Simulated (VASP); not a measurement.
# Which magnetic order does EuZn2As2 take?, part 4 of 4

Aim: compare collinear orders of EuZn2As2. The start is a computed cell from the Materials Project.

VASP 6.6.1, plane waves and PAW; the level of theory is named at each step.

Still holding for the runs below: The cell holds one magnetic atom, so no antiferromagnetic order fits into it. The k-mesh is coarse for a metal. DFT+U on an f shell has many metastable occupations, and no search among them was made.

So far. Step 3 (Magnetic order, 10 atoms, start order antiferro …): The largest moment at the end is 6.73 μB, and the moments of the cell sum to 0.00 μB. Step 4 (Spin-orbit coupling, axis [0.0, 0.0, 1.0]): Energy at zero smearing: -26.21316 eV.

## Step 5: Spin-orbit coupling, axis [-1.0, 0.0, 0.0]

Level of this step: PBE, DFT+U (Eu f 6 eV), spin-orbit coupling, spin-polarised from a ferromagnetic start; plane waves and PAW (Eu, Zn, As) (VASP).

Input file INCAR:

```
SYSTEM = EuZn2As2
PREC = Accurate
ENCUT = 420
EDIFF = 1E-07
NELM = 150
ISMEAR = -1
SIGMA = 0.15
LREAL = .FALSE.
ALGO = Normal
GGA = PE
LNONCOLLINEAR = .TRUE.
MAGMOM = 0 0 6.727 0 0 -0.007 0 0 -0.007 0 0 -0.026 0 0 -0.026
NBANDS = 62
GGA_COMPAT = .FALSE.
LASPH = .TRUE.
LSORBIT = .TRUE.
LORBMOM = .TRUE.
ISYM = -1
LDAU = .TRUE.
LDAUTYPE = 2
LDAUL = 3 -1 -1
LDAUU = 6 0 0
LDAUJ = 0 0 0
LDAUPRINT = 1
LMAXMIX = 6
AMIX = 0.2
BMIX = 1E-04
AMIX_MAG = 0.8
BMIX_MAG = 1E-04
LORBIT = 11
LWAVE = .FALSE.
LCHARG = .FALSE.
KPAR = 4
SAXIS = -1 0 0
ISIF = 0
```

Input file POSCAR:

```
EuZn2As2
1.0
    4.2070070711      0.0000000000      0.0000000000
   -2.1035035355      3.6433749974      0.0000000000
    0.0000000000      0.0000000000      7.0875974526
Eu Zn As
1 2 2
Direct
    0.0000000000      0.0000000000      0.0000000000
    0.6666666700      0.3333333300      0.3675067300
    0.3333333300      0.6666666700      0.6324932700
    0.6666666700      0.3333333300      0.7330531300
    0.3333333300      0.6666666700      0.2669468700
```

Input file KPOINTS:

```
Automatic mesh
0
Gamma
8 8 4
0 0 0
```

The projector-augmented-wave data sets are Eu, Zn and As (PBE family, release 64).

Launch:

```sh
$ mpirun -np 4 vasp_ncl
```

What it wrote:

```text
[... set-up lines as in an earlier step ...]
 entering main loop
       N       E                     dE             d eps       ncg     rms          rms(c)
DAV:   1     0.406457881314E+03    0.40646E+03   -0.17924E+04 44900   0.470E+03
DAV:   2     0.934439029627E+02   -0.31301E+03   -0.28979E+03 42234   0.640E+02
DAV:   3    -0.678547740257E+01   -0.10023E+03   -0.96376E+02 40714   0.255E+02
DAV:   4    -0.189318851653E+02   -0.12146E+02   -0.12024E+02 51628   0.925E+01
DAV:   5    -0.208468889127E+02   -0.19150E+01   -0.19098E+01 62464   0.316E+01    0.657E+01
DAV:   6    -0.260813873733E+02   -0.52345E+01   -0.68656E+00 55208   0.412E+01    0.348E+01
DAV:   7    -0.262538634095E+02   -0.17248E+00   -0.30389E+00 62800   0.368E+01    0.245E+01
DAV:   8    -0.262169381878E+02    0.36925E-01   -0.56303E-01 57398   0.123E+01    0.162E+01
DAV:   9    -0.262151760048E+02    0.17622E-02   -0.19643E-01 58248   0.900E+00    0.919E+00
DAV:  10    -0.262328879214E+02   -0.17712E-01   -0.10256E-01 53580   0.372E+00    0.401E+00
DAV:  11    -0.262262558523E+02    0.66321E-02   -0.33813E-02 58532   0.363E+00    0.332E+00
DAV:  12    -0.262258701376E+02    0.38571E-03   -0.15497E-02 50512   0.139E+00    0.307E+00
DAV:  13    -0.262256741354E+02    0.19600E-03   -0.80988E-03 55546   0.691E-01    0.171E+00
DAV:  14    -0.262255908808E+02    0.83255E-04   -0.37410E-03 48714   0.581E-01    0.114E+00
DAV:  15    -0.262257047391E+02   -0.11386E-03   -0.15433E-03 53980   0.340E-01    0.463E-01
DAV:  16    -0.262257566377E+02   -0.51899E-04   -0.73985E-04 46000   0.221E-01    0.116E-01
DAV:  17    -0.262257239560E+02    0.32682E-04   -0.44265E-04 51062   0.171E-01    0.895E-02
DAV:  18    -0.262257539200E+02   -0.29964E-04   -0.35839E-04 43450   0.137E-01    0.635E-02
DAV:  19    -0.262257445140E+02    0.94060E-05   -0.52470E-04 43328   0.149E-01    0.424E-02
DAV:  20    -0.262257512885E+02   -0.67746E-05   -0.45841E-04 39620   0.129E-01    0.478E-02
DAV:  21    -0.262257350967E+02    0.16192E-04   -0.21497E-04 43822   0.105E-01    0.367E-02
DAV:  22    -0.262257348987E+02    0.19803E-06   -0.76791E-05 44338   0.627E-02    0.452E-02
DAV:  23    -0.262257394075E+02   -0.45088E-05   -0.49921E-05 55620   0.463E-02    0.637E-02
DAV:  24    -0.262257396725E+02   -0.26507E-06   -0.10345E-05 42818   0.238E-02    0.588E-02
DAV:  25    -0.262257413667E+02   -0.16941E-05   -0.14368E-05 45426   0.290E-02    0.558E-02
DAV:  26    -0.262257396229E+02    0.17437E-05   -0.18232E-05 38062   0.240E-02    0.572E-02
DAV:  27    -0.262257395142E+02    0.10875E-06   -0.72321E-06 45152   0.187E-02    0.586E-02
DAV:  28    -0.262257397555E+02   -0.24135E-06   -0.49109E-06 39392   0.133E-02    0.603E-02
DAV:  29    -0.262257396856E+02    0.69964E-07   -0.50602E-06 43460   0.145E-02    0.647E-02
DAV:  30    -0.262257394987E+02    0.18686E-06   -0.25514E-06 38576   0.101E-02    0.684E-02
DAV:  31    -0.262257395637E+02   -0.64955E-07   -0.12213E-06 40798   0.923E-03    0.735E-02
DAV:  32    -0.262257395614E+02    0.22601E-08   -0.43413E-07 33984   0.620E-03
   1 F= -.26225740E+02 E0= -.26213228E+02  d E =-.250239E-01  mag=     0.0048     0.0006     6.9546
```

Wall time 19 min (4 MPI ranks of AMD EPYC 9R45, shared host); peak memory 6.9 GiB; 60 min of CPU time.

Parts of OUTCAR (step 5):

```text
   NELECT =      51.0000    total number of electrons

atom =   1  type =  1  l = 3

 onsite density matrix

spin component  1

  0.9687 -0.0000  0.0005 -0.0012  0.0000 -0.0000 -0.0000     -0.0000  0.0000 -0.0004 -0.0001 -0.0000  0.0014  0.0000
 -0.0000  0.9704 -0.0000  0.0000  0.0033  0.0000  0.0000     -0.0000 -0.0000  0.0000  0.0000  0.0017  0.0000  0.0011
  0.0005 -0.0000  0.9708  0.0000 -0.0000  0.0034 -0.0000      0.0004 -0.0000  0.0000  0.0022  0.0000  0.0016  0.0000
 -0.0012  0.0000  0.0000  0.9739 -0.0000  0.0010  0.0000      0.0001 -0.0000 -0.0022 -0.0000 -0.0000  0.0004 -0.0000
  0.0000  0.0033 -0.0000 -0.0000  0.9693 -0.0000  0.0005      0.0000 -0.0017 -0.0000  0.0000 -0.0000 -0.0000 -0.0002
 -0.0000  0.0000  0.0034  0.0010 -0.0000  0.9704 -0.0000     -0.0014 -0.0000 -0.0016 -0.0004  0.0000  0.0000 -0.0000
 -0.0000  0.0000 -0.0000  0.0000  0.0005 -0.0000  0.9726     -0.0000 -0.0011 -0.0000  0.0000  0.0002  0.0000 -0.0000

spin component  2

  0.0003 -0.0195 -0.0000  0.0000 -0.0000  0.0000  0.0000     -0.0000  0.0000 -0.0000  0.0000  0.0013 -0.0000 -0.0533
  0.0239  0.0003 -0.0264  0.0001 -0.0000 -0.0002 -0.0000     -0.0000 -0.0000 -0.0002  0.0027 -0.0000 -0.0356 -0.0000
 -0.0000  0.0299  0.0003 -0.0000  0.0002 -0.0000 -0.0000      0.0000 -0.0002 -0.0000 -0.0000 -0.0200 -0.0000 -0.0016
  0.0000  0.0002  0.0000  0.0003  0.0442  0.0000  0.0002      0.0000  0.0029  0.0000 -0.0000  0.0000 -0.0000 -0.0000
 -0.0000  0.0000  0.0002 -0.0427  0.0003  0.0296  0.0000      0.0015  0.0000  0.0156 -0.0000 -0.0000  0.0002 -0.0000
  0.0000 -0.0002  0.0000  0.0000 -0.0261  0.0003  0.0240      0.0000  0.0356  0.0000 -0.0000  0.0002 -0.0000  0.0000
 -0.0000  0.0000 -0.0001 -0.0001 -0.0000 -0.0194  0.0003      0.0529  0.0000 -0.0013 -0.0001 -0.0000 -0.0000 -0.0000

spin component  3

  0.0003  0.0239 -0.0000  0.0000 -0.0000  0.0000 -0.0000      0.0000  0.0000 -0.0000 -0.0000 -0.0015 -0.0000 -0.0529
 -0.0195  0.0003  0.0299  0.0002  0.0000 -0.0002  0.0000     -0.0000  0.0000  0.0002 -0.0029 -0.0000 -0.0356 -0.0000
 -0.0000 -0.0264  0.0003  0.0000  0.0002  0.0000 -0.0001      0.0000  0.0002  0.0000 -0.0000 -0.0156 -0.0000  0.0013
  0.0000  0.0001 -0.0000  0.0003 -0.0427  0.0000 -0.0001     -0.0000 -0.0027  0.0000  0.0000  0.0000  0.0000  0.0001
 -0.0000 -0.0000  0.0002  0.0442  0.0003 -0.0261 -0.0000     -0.0013  0.0000  0.0200 -0.0000  0.0000 -0.0002  0.0000
  0.0000 -0.0002 -0.0000  0.0000  0.0296  0.0003 -0.0194      0.0000  0.0356  0.0000  0.0000 -0.0002  0.0000  0.0000
  0.0000 -0.0000 -0.0000  0.0002  0.0000  0.0240  0.0003      0.0533  0.0000  0.0016  0.0000  0.0000 -0.0000  0.0000

spin component  4

  0.0045  0.0000 -0.0005  0.0009 -0.0000  0.0000 -0.0000      0.0000 -0.0000  0.0000  0.0001 -0.0000 -0.0007 -0.0000
  0.0000  0.0049  0.0000 -0.0000 -0.0004 -0.0000  0.0000      0.0000 -0.0000 -0.0000 -0.0000 -0.0008 -0.0000 -0.0006
 -0.0005  0.0000  0.0024  0.0000  0.0000 -0.0004  0.0000     -0.0000  0.0000  0.0000 -0.0010 -0.0000 -0.0006 -0.0000
  0.0009 -0.0000  0.0000  0.0030  0.0000 -0.0011 -0.0000     -0.0001  0.0000  0.0010  0.0000  0.0000 -0.0000  0.0000
 -0.0000 -0.0004  0.0000  0.0000  0.0041  0.0000 -0.0005      0.0000  0.0008  0.0000 -0.0000 -0.0000  0.0000 -0.0000
  0.0000 -0.0000 -0.0004 -0.0011  0.0000  0.0049  0.0000      0.0007  0.0000  0.0006  0.0000 -0.0000  0.0000  0.0000
 -0.0000  0.0000  0.0000 -0.0000 -0.0005  0.0000  0.0039      0.0000  0.0006  0.0000 -0.0000  0.0000 -0.0000 -0.0000

 occupancies and eigenvectors

  o =  0.0002  v = -0.0002  0.0131  0.0000  0.0003  0.0331  0.0000 -0.0054  0.6684 -0.0000 -0.0000 -0.7266 -0.0000 -0.0008 -0.0001      0.0000  0.0041  0.0000  0.0000  0.0042  0.0000  0.0366  0.1015 -0.0000  0.0061 -0.1106 -0.0000  0.0016  0.0000
  o =  0.0007  v =  0.0544  0.0000 -0.0011  0.0002  0.0000 -0.0002 -0.0000 -0.0000  0.0067 -0.0001 -0.0000  0.0051 -0.0000 -0.0005      0.0000  0.0000 -0.0000  0.0003  0.0000  0.0200 -0.0003  0.0001  0.0010 -0.0001 -0.0000  0.0048  0.0000  0.9983
[...]
o =  0.9772  v = -0.0002  0.6199  0.0001 -0.0004  0.4284  0.0000  0.0550 -0.0463  0.0002  0.0145  0.0193  0.0002 -0.0129 -0.0000      0.0000 -0.0719  0.0002  0.0002  0.1798 -0.0000  0.6233  0.0039  0.0000  0.0068  0.0064  0.0001 -0.0122  0.0002
  o =  0.9780  v =  0.2148 -0.0003  0.1132 -0.6751 -0.0001 -0.0997  0.0000  0.0001 -0.0128  0.0000 -0.0002  0.0354 -0.0000  0.0013      0.0000 -0.0001  0.5435  0.0865 -0.0001  0.4127 -0.0003  0.0000 -0.0165  0.0002 -0.0000  0.0067  0.0001 -0.0199

 E-fermi :   3.6616

 k-point     1 :       0.0000    0.0000    0.0000
  band No.  band energies     occupation
    ...
     45       2.5170      0.99951
     46       3.2250      0.94837
     47       3.3011      0.91709
     48       3.4830      0.76684
     49       3.6093      0.58624
     50       3.7089      0.42180
     51       3.7453      0.36404
     52       3.7499      0.35691
     53       3.9621      0.11886
     54       4.1909      0.02851
    ...

 k-point     2 :       0.1250   -0.0000    0.0000
  band No.  band energies     occupation
    ...
     47       2.7183      0.99815
     48       2.9610      0.99072
     49       3.1088      0.97553
     50       3.2918      0.92167
     51       3.3322      0.89985
     52       4.6138      0.00175
     53       4.6792      0.00113
     54       4.7812      0.00057
     55       5.1025      0.00007
     56       5.6366      0.00000
    ...

 POSITION                                       TOTAL-FORCE (eV/Angst)
 -----------------------------------------------------------------------------------
      0.00000      0.00000      0.00000         0.000006     -0.000005     -0.000023
      2.10350      1.21446      2.60474        -0.000016     -0.000038      0.003370
     -0.00000      2.42892      4.48286         0.000014      0.000041     -0.003350
      2.10350      1.21446      5.19559        -0.000001      0.000120      0.077780
     -0.00000      2.42892      1.89201        -0.000003     -0.000119     -0.077778
 -----------------------------------------------------------------------------------
    total drift:                                0.000006     -0.000006      0.000005

  FREE ENERGIE OF THE ION-ELECTRON SYSTEM (eV)
  ---------------------------------------------------
  free  energy   TOTEN  =       -26.2257395614 eV

  energy  without entropy=      -26.2007156439  energy(sigma->0) =      -26.21322760

 orbital moment (x)

 # of ion     p       d       f       tot
 ------------------------------------------------
  1         0.012   0.003   0.015   0.031
  2        -0.000   0.000   0.000  -0.000
  3        -0.000   0.000   0.000  -0.000
  4         0.000   0.000   0.000   0.000
  5         0.000   0.000   0.000   0.000
 ------------------------------------------------
            0.013   0.004   0.015   0.031

 orbital moment (y)

 # of ion     p       d       f       tot
 ------------------------------------------------
  1         0.000   0.000   0.000   0.000
  2        -0.000   0.000   0.000  -0.000
  3         0.000   0.000   0.000   0.000
  4         0.000   0.000   0.000   0.000
  5        -0.000   0.000   0.000  -0.000
 ------------------------------------------------
            0.000   0.000   0.000   0.000

 orbital moment (z)

 # of ion     p       d       f       tot
 ------------------------------------------------
  1         0.000   0.000   0.000   0.000
  2        -0.000   0.000   0.000   0.000
  3         0.000  -0.000   0.000  -0.000
  4        -0.000   0.000   0.000  -0.000
  5         0.000   0.000   0.000   0.000
 ------------------------------------------------
            0.000   0.000   0.000   0.000

 Spin-Orbit-Coupling matrix elements
 Ion:    1  E_soc:     -1.1067272
 Ion:    2  E_soc:     -0.0085828
 Ion:    3  E_soc:     -0.0085829
 Ion:    4  E_soc:     -0.0248972
 Ion:    5  E_soc:     -0.0248972

 magnetization (x)
# of ion       s       p       d       f       tot
--------------------------------------------------
    1       -0.000  -0.000   0.000   0.005   0.005
    2       -0.000   0.000  -0.000   0.000   0.000
    3        0.000  -0.000   0.000   0.000  -0.000
    4       -0.000  -0.000   0.000   0.000  -0.000
    5        0.000   0.000   0.000   0.000   0.000
--------------------------------------------------
tot         -0.000  -0.000   0.000   0.005   0.005

 magnetization (y)
# of ion       s       p       d       f       tot
--------------------------------------------------
    1       -0.000  -0.000   0.000   0.001   0.001
    2       -0.000  -0.000   0.000   0.000  -0.000
    3        0.000   0.000  -0.000   0.000   0.000
    4        0.000   0.000   0.000   0.000   0.000
    5       -0.000   0.000  -0.000   0.000   0.000
--------------------------------------------------
tot          0.000  -0.000   0.000   0.001   0.001

[... 7 parts as in an earlier step ...]

[... 7 further parts left out ...]
```

This step gave:

```yaml
moment_of_the_cell_from_the_last_line_of_the_log: 0.0048, 6.00e-4, 6.955 μB
```

Orbital moment by atom:

```tsv
atom	x (μB)	y (μB)	z (μB)	size
Eu1	0.0310	0.0000	0.0000	0.0310
Zn2	0.0000	0.0000	0.0000	0.0000
Zn3	0.0000	0.0000	0.0000	0.0000
As4	0.0000	0.0000	0.0000	0.0000
As5	0.0000	0.0000	0.0000	0.0000
```

On-site spin-orbit energy by atom:

```tsv
atom	on-site spin-orbit energy (eV)
Eu1	-1.11
Zn2	-0.01
Zn3	-0.01
As4	-0.02
As5	-0.02
```

Force by atom:

```tsv
atom	x (eV/Å)	y (eV/Å)	z (eV/Å)	size
Eu1	0.0000	0.0000	0.0000	0.0000
Zn2	0.0000	0.0000	0.0034	0.0034
Zn3	0.0000	0.0000	-0.0034	0.0034
As4	0.0000	0.0001	0.0778	0.0778
As5	0.0000	-0.0001	-0.0778	0.0778
```

Spin moments are printed in the frame of SAXIS, so no table in Cartesian axes is made from them.

Energy at zero smearing: -26.21323 eV.

## Step 6: Summary

This step: collinear magnetic orders, PBE, DFT+U (Eu f 6 eV); plane waves and PAW (VASP 6.6.1).

No new run; the numbers come from the runs before.

Numbers from this step:

```
mean moment in the lowest run : 6.727 μB
```

Orders, by row:

```tsv
order	signs	energy above the lowest (meV/magnetic atom)	total moment (μB)	mean moment on carriers (μB)	gap on the mesh (eV)	signs at the end, of the atoms given a moment
ferro	+	0	6.993	6.727	0	+
antiferro q=(0,1/2,0)	+-	3.55	0	6.727	0.1587	+-
```

Anisotropy, by row:

```tsv
axis (Cartesian)	energy above the easiest (meV/magnetic atom)
0 0 1	0.065
-1 0 0	0
```

## Step 7: Summary of results

```yaml
lowest_order: fm
mean_moment_in_the_lowest_run: 6.73 μB
easy_axis: -1 0 0
```

**Reading.** The lowest run started as ferro and holds 6.73 μB on average over the atoms that were given a moment; the next state, from antiferro q=(0,1/2,0), lies 3.5 meV a magnetic atom higher. It ends with the signs + and a net moment of 6.99 μB a cell: all moments parallel. The cell was not relaxed for each state; their pressures run from 2.2 to 2.3 GPa, which can move the order. Only these collinear orders were tried, and their comparison leaves spin-orbit coupling out.

[Lines on the potential files, build, host, timing and source positions are cut from VASP's logs without a mark.]

[Logs are printed without paths, hosts, clocks, repeated set-up lines and the standing remarks that a program may print on its own settings, such as how far it seeks lower states.]

[Hosts, paths, dates, database ids (printed as entryN), source tags and the programs' standing remarks are cut or masked in the printed files.]

[Runs that stopped without an error message from VASP are left out.]

[In band tables of VASP the shares of atoms and orbitals are scaled to a sum of 1 inside the atoms' spheres.]
